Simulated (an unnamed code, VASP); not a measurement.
# MnO (Manganosite): VASP beside the unnamed code, part 2 of 2

Wanted: the spread between two codes on one cell, functional and k mesh.  The cell comes out of the VASP series on this material, whose earlier steps may have relaxed, scaled or displaced it; both programs get it as it stands.

VASP 6.6.1 and the unnamed code.

So far. Step 2 (VASP: single point, LDA, DFT+U): The magnetic state follows from one typed start and may not be the lowest. The gap is read on the k-mesh alone, so it is an upper bound where the band edges lie off the mesh. At this level the cell is under a tension of 6.7 GPa, so at these settings it is away from equilibrium.

## Step 3: unnamed code: single point, LDA, DFT+U

Level of this step: the unnamed code beside VASP: Kohn-Sham DFT, plane waves, LDA, DFT+U (unnamed code).

The unnamed code runs on its default PAW (the set named soft_2) files.

The same cell, functional (in two slightly different forms), mesh and smearing now go to the unnamed code, which takes its cutoff from its data sets.

Input file input.yaml:

```yaml
crystal:
  lattice:
    - [0.0, 2.223, 2.223]
    - [2.223, 0.0, 2.223]
    - [4.446, 4.446, 0.0]
  atoms:
    - { symbol: Mn, position: [0.0, 0.0, 0.0], spin: 4.0 }
    - { symbol: Mn, position: [0.0, 0.0, 0.5], spin: -4.0 }
    - { symbol: O, position: [0.5, 0.5, 0.25] }
    - { symbol: O, position: [0.5, 0.5, 0.75] }
hamiltonian:
  xc: lda
  pseudopotentials: { kind: paw }
  hubbard: { sites: [{ species: Mn, l: d, u_eff: 5.0 }] }
magnetization:
  spin_polarized: true
kpoints:
  mp_grid: { grid: [9, 9, 9] }
scf:
  occupations: { method: gaussian, width: 0.05 }
  n_extra_bands: 11
output:
  forces: true
  stress: true
  eigenvalues: true
```

Command:

```bash
$ dft run input.yaml --threads 2 --pin off --max-ram 4608MiB --backend cpu --events-out ev --progress --plain --runs-dir out
```

Numbers of over 12 decimals in the logs are rounded to 6 here.

What it wrote:

```text
Mn: projections on atomic orbitals take those of the free atom [Ne] 3s2 3p6 3d5 4s2, of charge +0.00 (hamiltonian.pseudopotentials.projection_atoms); the dataset's partial waves leave at most 9.0e-7 of an orbital's norm unspanned inside its sphere
O: projections on atomic orbitals take those of the free atom [He] 2s2 2p4, of charge +0.00 (hamiltonian.pseudopotentials.projection_atoms); the dataset's partial waves leave at most 1.9e-8 of an orbital's norm unspanned inside its sphere
scf.n_extra_bands = 11 over 21 filled bands (N_el = 42.0): the run solves 32 bands
Engine: dft, aarch64-unknown-linux-gnu
Pseudopotentials: kind: paw
Pseudopotential: Mn, paw, valence charge 15, recommended cutoff 420 eV (normal), Mn.paw
Pseudopotential: O, paw, valence charge 6, recommended cutoff 420 eV (normal), O.paw
Functional definition: SPW92
  exchange = slater_x
  correlation = pw_c
Crystal: 4 atoms, lattice volume = 43.942 Å³
Basis set: ecut = 420 eV, 845 PW (Γ)
Bands: 32, of which v1, the nominal top of the filled ones, is band 21 counted from 1 (20 counted from 0)
Symmetry: 12 space group operations
Space group: R-3m (ITA 166), of the structure as read, at distance tolerance 3.5e-5 Å
Magnetic group: BNS 166.102 (UNI 1332), of the structure as read, at distance tolerance 3.5e-5 Å
k-points: 85 of 729
Non-local potential: Mn, projectors of the file, l = 0: 3, l = 1: 2, l = 2: 3, l = 3: 1
Non-local potential: O, projectors of the file, l = 0: 2, l = 1: 2, l = 2: 1
PAW form: soft (Blöchl's): semilocal exchange-correlation on the pseudo side does not see the compensation charge
PAW frozen core: Mn, regenerated for the run's functional, and the local potential with it (the file was generated under x = pbe(κ = 0.804, μ = 0.219515), c = pbe(β = 0.066725))
PAW frozen core: O, regenerated for the run's functional, and the local potential with it (the file was generated under x = pbe(κ = 0.804, μ = 0.219515), c = pbe(β = 0.066725))
PAW one-centre angular grid: Mn, 590 points (default); XC on 64 Gauss nodes
PAW one-centre angular grid: O, 110 points (default); XC on 64 Gauss nodes
Initial density: superposition of atomic densities (chi_scale 0.1, normalization cell, long waves kept (reshape's long-wave potential 0.00 eV rms))
Starting moments: Σ|m| = 8 μB on 2 of 4 sites
Starting magnetic order: antiferromagnet; a translation exchanges its spin sublattices: spin-degenerate at every k-point
Initial wavefunctions: pseudopotential atomic-orbital guess
Functional: x = slater, c = lda
the translation (0, 0, 0.5) carries every atom to within crystal.symmetry.tolerance of an atom of its element with the starting moment reversed, but both spin channels are solved: the dense FFT box has an odd point count along it
SCF iter   1: F=—  HF=-8792.036398 eV  |F-HF|=—  |Δ(HF+E_count)|=         —  Δρ=1.14e-1 (↑1.14e-1 ↓1.14e-1)  dr2=1.43e1  dr2_m=1.44e0  M=0.000 μB ∫|m|=8.776 μB  β_m=1.00  ethr=3.10e-3  ⟨swp⟩=4.5  Hψ=18815  notcnv=0  defer=8
preconditioner: auto → none  [insulator: Δε(μ)=1.052 eV  Ē_g=12.309 eV  σ=0.050 eV  W_gap=1.00  n_scr=16 (ndim 8)  ℏωp=28.6 eV  f_vac=0.000  D(μ)=0.00/eV (n_scr^D=0)  ε∞_Penn≈6.4]
SCF iter   2: F=—  HF=-8789.481266 eV  |F-HF|=—  |Δ(HF+E_count)|=    2.56e0  Δρ=3.75e-2 (↑3.75e-2 ↓3.75e-2)  dr2=1.57e0  dr2_m=1.89e-1  M=0.000 μB ∫|m|=9.411 μB  β_m=1.00  ethr=3.10e-3  ⟨swp⟩=3.6  Hψ=12781  notcnv=0  defer=734
SCF iter   3: F=—  HF=-8789.471053 eV  |F-HF|=—  |Δ(HF+E_count)|=   1.02e-2  Δρ=1.07e-2 (↑1.07e-2 ↓1.07e-2)  dr2=1.47e-1  dr2_m=8.67e-4  M=0.000 μB ∫|m|=9.416 μB  β_m=1.00  ethr=3.10e-3  ⟨swp⟩=2.2  Hψ=8616  notcnv=0  defer=768
SCF iter   4: F=—  HF=-8789.791799 eV  |F-HF|=—  |Δ(HF+E_count)|=   3.21e-1  Δρ=6.81e-3 (↑6.81e-3 ↓6.81e-3)  dr2=3.58e-2  dr2_m=3.20e-4  M=0.000 μB ∫|m|=9.412 μB  β_m=1.00  ethr=3.50e-4  ⟨swp⟩=2.2  Hψ=7947  notcnv=0  defer=768
SCF iter   5: F=—  HF=-8789.956616 eV  |F-HF|=—  |Δ(HF+E_count)|=   1.65e-1  Δρ=2.49e-3 (↑2.49e-3 ↓2.49e-3)  dr2=9.46e-3  dr2_m=1.03e-4  M=0.000 μB ∫|m|=9.436 μB  β_m=1.00  ethr=8.53e-5  ⟨swp⟩=2.8  Hψ=7900  notcnv=0  defer=768
SCF iter   6: F=—  HF=-8790.034937 eV  |F-HF|=—  |Δ(HF+E_count)|=   7.83e-2  Δρ=8.96e-4 (↑8.96e-4 ↓8.96e-4)  dr2=7.49e-4  dr2_m=1.60e-4  M=0.000 μB ∫|m|=9.441 μB  β_m=0.30  ethr=2.25e-5  ⟨swp⟩=2.1  Hψ=7788  notcnv=0  defer=768
Mixer restart at iter 6: flushing history
spin-set hold released at iteration 6 (site moments contracting): the magnetisation degrees of freedom join the quasi-Newton model from the next iteration; the mixer history was flushed
SCF iter   7: F=—  HF=-8790.075214 eV  |F-HF|=—  |Δ(HF+E_count)|=   4.03e-2  Δρ=7.88e-4 (↑7.88e-4 ↓7.88e-4)  dr2=5.17e-5  dr2_m=2.30e-4  M=0.000 μB ∫|m|=9.445 μB  β_m=0.65  ethr=1.78e-6  ⟨swp⟩=2.0  Hψ=9224  notcnv=0  defer=758
SCF iter   8: F=—  HF=-8790.116487 eV  |F-HF|=—  |Δ(HF+E_count)|=   4.13e-2  Δρ=1.97e-3 (↑1.97e-3 ↓1.97e-3)  dr2=5.82e-3  dr2_m=1.69e-5  M=0.000 μB ∫|m|=9.459 μB  β_m=0.48  ethr=1.23e-7  ⟨swp⟩=3.0  Hψ=13040  notcnv=0  defer=756
SCF iter   9: F=—  HF=-8790.115002 eV  |F-HF|=—  |Δ(HF+E_count)|=   1.49e-3  Δρ=3.56e-4 (↑3.56e-4 ↓3.56e-4)  dr2=7.50e-6  dr2_m=4.77e-5  M=0.000 μB ∫|m|=9.455 μB  β_m=0.68  ethr=1.23e-7  ⟨swp⟩=3.0  Hψ=11026  notcnv=0  defer=756
SCF iter  10: F=—  HF=-8790.115020 eV  |F-HF|=—  |Δ(HF+E_count)|=   1.85e-5  Δρ=1.10e-4 (↑1.10e-4 ↓1.10e-4)  dr2=4.25e-7  dr2_m=4.70e-6  M=0.000 μB ∫|m|=9.455 μB  β_m=0.84  ethr=1.79e-8  ⟨swp⟩=2.7  Hψ=8255  notcnv=0  defer=742
SCF iter  11: F=—  HF=-8790.115022 eV  |F-HF|=—  |Δ(HF+E_count)|=   1.85e-6  Δρ=1.63e-5 (↑1.61e-5 ↓1.63e-5)  dr2=2.15e-7  dr2_m=2.10e-8  M=0.000 μB ∫|m|=9.455 μB  β_m=0.64  ethr=2.38e-10  ⟨swp⟩=9.1  Hψ=27800  notcnv=0
SCF iter  12: F=-8790.115022 eV  HF=-8790.115022 eV  |F-HF|=4.80e-10  |Δ(HF+E_count)|=   9.47e-8  Δρ=1.62e-6 (↑1.62e-6 ↓1.62e-6)  dr2=4.59e-10  dr2_m=8.78e-10  M=0.000 μB ∫|m|=9.455 μB  ethr=2.38e-10  ⟨swp⟩=3.7  Hψ=20362  notcnv=0
SCF 1 converged in 12 iterations: F = -8790.115022 eV  dr2 = 4.59e-10
  greatest PAW one-centre occupation: 1.005 electrons in one spin orbital (limit 2), on the Mn atom at site 0 (counted from 0), in its partial waves of l = 1
SCF converged after 12 iterations
Magnetization: 0.0000 μB (21.0000 up, 21.0000 down)
Absolute magnetization: 9.4565 μB (∫|ρ↑−ρ↓|, with the PAW one-centre terms)
Spin contamination: 4.9383 ħ² per cell (⟨S²⟩ above its minimum at these occupations)
Per-site moments (μB) at R_I (Å): [(4.235360, 0.9169875), (-4.235360, 0.9169875), (-3.1499339188999066e-8, 0.9169875), (-3.149933897984163e-8, 0.9169875)]
Free energy (F): -8790.115022 eV
Harris-Foulkes:  -8790.115022 eV  (|F-HF|=4.80e-10)
Internal energy: -8790.115022 eV  (E = F + TS)
E sigma→0 (E₀):  -8790.115022 eV
Fermi energy:    12.228596 eV
--- Per-component energies (eV) ---
  E_band       = -527.404549
  E_kinetic    = 944.304485
  E_local      = -4465.940337  (includes V_loc(G=0)·N_el)
  E_nonlocal   = 617.346867
  E_hartree    = 1780.142419
  E_xc         = -364.083442
  E_vxc        = -468.362893  (∫ρ·V_xc dr)
  E_hubbard    = 1.422564  (on-site DFT+U / exact-exchange correction)
  E_vhub       = -23.461102  (the Hubbard potential's part of the band-sum identity)
  E_paw        = -2793.289193  (= ΣΔE_a)
  E_vpaw       = -691.582738  (= ΣTr[D̂ρ^β])
  E_aug_tail   = 0.004903  (compensation charges beyond the density's cutoff)
  E_ewald      = -4510.985038
  E_core_change = 0.961749  (= ΣΔE_core)
  E_smearing   = -0.000000  (= −TS)
  E_closure    = -0.000000  (closes the sum)
  Σ components = -8790.115022   (vs F -8790.115022, Δ=0.00e0)
--- Forces (eV/Å), atoms counted from 1 ---
  atom   1  Mn    -0.00000000     0.00000000     0.00000000
  atom   2  Mn     0.00000000     0.00000000    -0.00000000
  atom   3  O      0.00000057     0.00000057    -0.00000057
  atom   4  O     -0.00000057    -0.00000057     0.00000057
  max |Σ_I F_I| component: 0.00e0 eV/Å
--- Stress (GPa, compression-positive) ---
       -4.371222      -0.832014       0.832014
       -0.832014      -4.371222       0.832014
        0.832014       0.832014      -4.371222
  P = ⅓ Tr σ = -4.3712 GPa (-43.712 kbar)
--- Band table (eV; the first three rows and the last of 170) ---
  k-point 0 ↑: bands = [... 17 lower, 9.7937, 9.7960, 10.7024, 10.7024, 13.1367, 16.2752, 16.3761, 16.3761, ... 7 higher]
  k-point 1 ↑: bands = [... 17 lower, 9.6845, 9.6845, 10.8105, 10.8105, 13.3743, 16.1935, 16.3697, 16.3697, ... 7 higher]
  k-point 2 ↑: bands = [... 17 lower, 9.4705, 9.4705, 11.0219, 11.0219, 13.9428, 16.0229, 16.3534, 16.3534, ... 7 higher]
  k-point 84 ↓: bands = [... 17 lower, 8.9828, 9.1810, 10.5650, 10.8288, 16.5339, 16.5691, 16.6801, 17.2711, ... 7 higher]
Occupation matrices written to <dir>
```

Wall time 22 s (2 threads of Arm Neoverse N1, shared host); peak memory 0.53 GiB; 43 s of CPU time.

The run ends at a pressure of -4.37 GPa.

## Step 4: Side by side

Known differences besides the PAW data sets themselves: U acts on the PAW sphere in VASP and on atomic orbitals in the unnamed code, so only states and trends compare; the two LDA forms differ slightly; the data sets hold 42 valence electrons in the unnamed code (default PAW (the set named soft_2) files) and 38 in VASP; the cutoff is 420 eV in the unnamed code and 520 eV in VASP; the unnamed code makes its cores anew for this functional, VASP keeps those of its LDA data sets; site moments are counted in spheres of each program's own size. Total energies have different zeros and are not compared.

The two programs side by side:

```tsv
quantity	unnamed code	VASP	difference
pressure (GPa)	-4.37	-6.73	+2.36
gap on the k mesh (eV)	1.818	1.853	-0.035
moment on Mn1 (μB)	4.24	4.57	-0.33
moment on Mn2 (μB)	-4.24	-4.57	+0.33
```

The unnamed code's pressure holds a Pulay correction of 0.81 GPa; VASP's holds none.

## Step 5: unnamed code: band structure, LDA, DFT+U

The same path points are solved in both programs, so levels can be compared one by one. The cell compared in this pair holds 42.02 Å³, against 43.94 Å³ for the pair before.

The cell comes out of the VASP series on this material, whose earlier steps may have relaxed, scaled or displaced it; both programs get it as it stands.

Input file input.yaml:

```yaml
crystal:
  lattice:
    - [0.0, 2.2050742487, 2.2050742487]
    - [2.2050742487, 0.0, 2.2050742487]
    - [4.3507357792, 4.3507357792, 0.0594127183]
  atoms:
    - { symbol: Mn, position: [0.0, 0.0, 0.0], spin: 4.549 }
    - { symbol: Mn, position: [0.0, 0.0, 0.5], spin: -4.549 }
    - { symbol: O, position: [0.5, 0.5, 0.25] }
    - { symbol: O, position: [0.5, 0.5, 0.75] }
hamiltonian:
  xc: lda
  pseudopotentials: { kind: paw }
  hubbard: { sites: [{ species: Mn, l: d, u_eff: 5.0 }] }
magnetization:
  spin_polarized: true
kpoints:
  mp_grid: { grid: [9, 9, 9] }
  band_path:
    path:
      - [0.0, 0.0, 0.0]
      - [0.0, 0.13333, 0.13333]
      - [0.0, 0.3, 0.3]
      - [0.0, 0.46667, 0.46667]
      - [-0.07535, 0.46233, 0.42465]
      - [-0.20093, 0.39954, 0.29907]
      - [-0.3265, 0.33675, 0.1735]
      - [-0.27008, 0.27008, 0.5]
      - [-0.1662, 0.1662, 0.5]
      - [-0.06233, 0.06233, 0.5]
      - [0.0, 0.0, 0.46667]
      - [0.0, 0.0, 0.3]
      - [0.0, 0.0, 0.13333]
      - [0.0, 0.0, 0.0]
      - [-0.11473, 0.11473, 0.0]
      - [-0.20651, 0.20651, 0.0]
      - [-0.32124, 0.32124, 0.0]
      - [-0.37535, 0.24931, 0.24931]
      - [-0.42729, 0.14543, 0.14543]
      - [-0.47922, 0.04155, 0.04155]
      - [-0.49566, 0.0, 0.02512]
      - [-0.48481, 0.0, 0.08791]
      - [-0.47396, 0.0, 0.15069]
      - [-0.43628, 0.0, 0.20914]
      - [-0.28047, 0.0, 0.31302]
      - [-0.12465, 0.0, 0.4169]
      - [0.0, 0.5, 0.5]
      - [0.0, 0.48915, 0.60388]
      - [0.0, 0.4783, 0.70775]
      - [0.0, 0.46745, 0.81163]
    npoints: 1
scf:
  occupations: { method: gaussian, width: 0.05 }
  n_extra_bands: 14
output:
  forces: true
  stress: true
  eigenvalues: true
```

What it wrote:

```text
[...]
Crystal: 4 atoms, lattice volume = 42.021 Å³
Basis set: ecut = 420 eV, 821 PW (Γ)
Bands: 35, of which v1, the nominal top of the filled ones, is band 21 counted from 1 (20 counted from 0)
Symmetry: 12 space group operations
[...]
k-points: 85 of 729
[...]
Starting moments: Σ|m| = 9.098 μB on 2 of 4 sites
[...]
k-point 1 ↑: bands = [... 17 lower, 10.2848, 10.3612, 11.6015, 11.6015, 14.4183, 17.0146, 17.1563, 17.1563, ... 10 higher]
  k-point 2 ↑: bands = [... 17 lower, 10.0456, 10.0456, 11.8346, 11.8346, 14.9852, 16.8138, 17.1330, 17.1330, ... 10 higher]
  k-point 84 ↓: bands = [... 17 lower, 9.7860, 9.9749, 11.4276, 11.7057, 17.3433, 17.4001, 17.4518, 18.1584, ... 10 higher]
Occupation matrices written to <dir>
[key lines of the parts left out:]
SCF converged after 10 iterations
Magnetization: 0.0000 μB (21.0000 up, 21.0000 down)
Free energy (F): -8790.130604 eV
Fermi energy:    13.175472 eV
P = ⅓ Tr σ = 2.7675 GPa (27.675 kbar)
```

Run time: 24 s. Hardware: 2 threads; peak memory 0.52 GiB; 47 s of CPU time.

## Step 6: VASP: band structure, LDA, DFT+U

The same cell, functional (in two slightly different forms), mesh and smearing now go to VASP, with its own data sets and cutoff.

Input file INCAR:

```
SYSTEM = MnO
PREC = Accurate
ENCUT = 520
EDIFF = 1E-06
NELM = 100
ISMEAR = 0
SIGMA = 0.05
LREAL = .FALSE.
ALGO = Normal
GGA = CA
NBANDS = 35
ISPIN = 2
MAGMOM = 4.549 -4.549 0 0
LDAU = .TRUE.
LDAUTYPE = 2
LDAUL = 2 -1
LDAUU = 5 0
LDAUJ = 0 0
LDAUPRINT = 1
LASPH = .TRUE.
LMAXMIX = 4
LORBIT = 11
LWAVE = .FALSE.
LCHARG = .FALSE.
KPAR = 4
```

Input file POSCAR:

```
MnO
1.0
    0.0000000000      2.2050742487      2.2050742487
    2.2050742487      0.0000000000      2.2050742487
    4.3507357792      4.3507357792      0.0594127183
Mn O
2 2
Direct
    0.0000000000      0.0000000000      0.0000000000
    0.0000000000      0.0000000000      0.5000000000
    0.5000000000      0.5000000000      0.2500000000
    0.5000000000      0.5000000000      0.7500000000
```

Input file KPOINTS:

```
Automatic mesh
0
Gamma
9 9 9
0 0 0
```

Input file KPOINTS_OPT:

```
Line mode
16
Line-mode
Reciprocal
  0.00000000   0.00000000   0.00000000 GAMMA
  0.00000000   0.50000000   0.50000000 L

  0.00000000   0.50000000   0.50000000 L
 -0.37673643   0.31163178   0.12326357 B1

 -0.31163178   0.31163178   0.50000000 B
  0.00000000   0.00000000   0.50000000 Z

  0.00000000   0.00000000   0.50000000 Z
  0.00000000   0.00000000   0.00000000 GAMMA

  0.00000000   0.00000000   0.00000000 GAMMA
 -0.34418411   0.34418411   0.00000000 X

 -0.34418411   0.31163178   0.31163178 Q
 -0.50000000   0.00000000   0.00000000 F

 -0.50000000   0.00000000   0.00000000 F
 -0.46744768   0.00000000   0.18836822 P1

 -0.46744768   0.00000000   0.18836822 P1
  0.00000000   0.00000000   0.50000000 Z

  0.00000000   0.50000000   0.50000000 L
  0.00000000   0.46744768   0.81163178 P
```

Potentials, in the order of the species: Mn_pv and O (LDA family, release 64).

Command:

```bash
$ mpirun -np 4 vasp_std
```

What it wrote:

```text
[... set-up lines as in an earlier step ...]
 entering main loop
       N       E                     dE             d eps       ncg     rms          rms(c)
DAV:   1     0.445908856183E+03    0.44591E+03   -0.20133E+04 12100   0.135E+03
DAV:   2     0.426315493935E+00   -0.44548E+03   -0.41475E+03 12318   0.409E+02
DAV:   3    -0.332660123831E+02   -0.33692E+02   -0.33032E+02 12928   0.123E+02
DAV:   4    -0.337435256721E+02   -0.47751E+00   -0.47671E+00 12821   0.149E+01
[...]
DAV:  13    -0.327443438572E+02    0.17312E-04   -0.48264E-05 12564   0.696E-02    0.354E-02
DAV:  14    -0.327443544176E+02   -0.10560E-04   -0.32382E-06 11192   0.177E-02    0.880E-03
DAV:  15    -0.327443545362E+02   -0.11861E-06   -0.38246E-07  6679   0.415E-03
   1 F= -.32744355E+02 E0= -.32744355E+02  d E =-.614308E-32  mag=    -0.0000
 Start KPOINTS_OPT (optional k-point list driver)
k-point batch [1-85\144]
       N       E                     dE             ncg
DAV:   1     0.868842799770E+03   -0.79047E+05    12036
DAV:   2    -0.359669242161E+05   -0.36836E+05    12147
DAV:   3    -0.387391168124E+05   -0.27722E+04    13317
DAV:   4    -0.387803859440E+05   -0.41269E+02    12884
DAV:   5    -0.387808294210E+05   -0.44348E+00    13167
DAV:   6    -0.387808414017E+05   -0.11981E-01    13714
DAV:   7    -0.387808418258E+05   -0.42403E-03    13637
DAV:   8    -0.387808418418E+05   -0.15986E-04    10886
DAV:   9    -0.387808418426E+05   -0.80538E-06     7274
k-point batch [86-144\144]
       N       E                     dE             ncg
DAV:   1     0.227794196898E+05   -0.80474E+05     8388
DAV:   2    -0.278333090364E+04   -0.25563E+05     8618
DAV:   3    -0.468620472989E+04   -0.19029E+04     8907
DAV:   4    -0.471374932239E+04   -0.27545E+02     8851
DAV:   5    -0.471403063500E+04   -0.28131E+00     9071
DAV:   6    -0.471403778466E+04   -0.71497E-02     9756
DAV:   7    -0.471403802000E+04   -0.23533E-03     9309
DAV:   8    -0.471403802824E+04   -0.82378E-05     7298
DAV:   9    -0.471403802876E+04   -0.52289E-06     5068
```

Hardware: 4 MPI ranks of Intel Xeon Platinum 8375C at 2.90GHz (Ice Lake), shared host.

Parts of OUTCAR (step 6):

```text
  Total        0.0340051      0.0340051      0.0340051      0.0032139     -0.0032139     -0.0032139
  in kB        1.2965550      1.2965550      1.2965550      0.1225422     -0.1225422     -0.1225422
  external PRESSURE =       1.2965550 kB  Pullay stress =       0.0000000 kB

 POSITION                                       TOTAL-FORCE (eV/Angst)
 -----------------------------------------------------------------------------------
      0.00000      0.00000      0.00000         0.000000     -0.000000      0.000000
      2.17537      2.17537      0.02971        -0.000000     -0.000000     -0.000000
      2.19022      2.19022      2.21993         0.000000      0.000000     -0.000000
      4.36559      4.36559      2.24963        -0.000000      0.000000      0.000000
 -----------------------------------------------------------------------------------
    total drift:                                0.000000     -0.000000     -0.000000

  FREE ENERGIE OF THE ION-ELECTRON SYSTEM (eV)
  ---------------------------------------------------
  free  energy   TOTEN  =       -32.7443545362 eV

  energy  without entropy=      -32.7443545362  energy(sigma->0) =      -32.74435454

 magnetization (x)
# of ion       s       p       d       tot
------------------------------------------
    1        0.014   0.016   4.519   4.549
    2       -0.014  -0.016  -4.519  -4.549
    3        0.000   0.000   0.000   0.000
    4        0.000   0.000   0.000   0.000
--------------------------------------------------
tot          0.000   0.000  -0.000  -0.000

[... 3 further parts left out ...]
[key lines of the parts left out:]
E-fermi :   6.5620
```

The run ends at a pressure of 0.13 GPa.

## Step 7: Differences

Both answers:

```tsv
quantity	unnamed code	VASP	difference
pressure (GPa)	2.77	0.13	+2.64
moment on Mn1 (μB)	4.19	4.55	-0.36
moment on Mn2 (μB)	-4.19	-4.55	+0.36
```

The unnamed code's pressure holds a Pulay correction of 0.83 GPa; VASP's holds none.

## Step 8: Results

* difference in moment on Mn1 (single point, LDA, DFT+U): -0.33 μB
* difference in moment on Mn1 (band structure, LDA, DFT+U): -0.36 μB

In words: The difference in moment on Mn1 is -0.33 μB (single point, LDA, DFT+U). How closely two codes agree says nothing of how well the functional describes the real material.

[Lines on the potential files, build, host, timing and source positions are cut from VASP's logs without a mark.]

[Logs are printed without paths, hosts, clocks, repeated set-up lines and the standing remarks that a program may print on its own settings, such as how far it seeks lower states.]

[Hosts, paths, dates, database ids (printed as entryN), source tags and the programs' standing remarks are cut or masked in the printed files.]
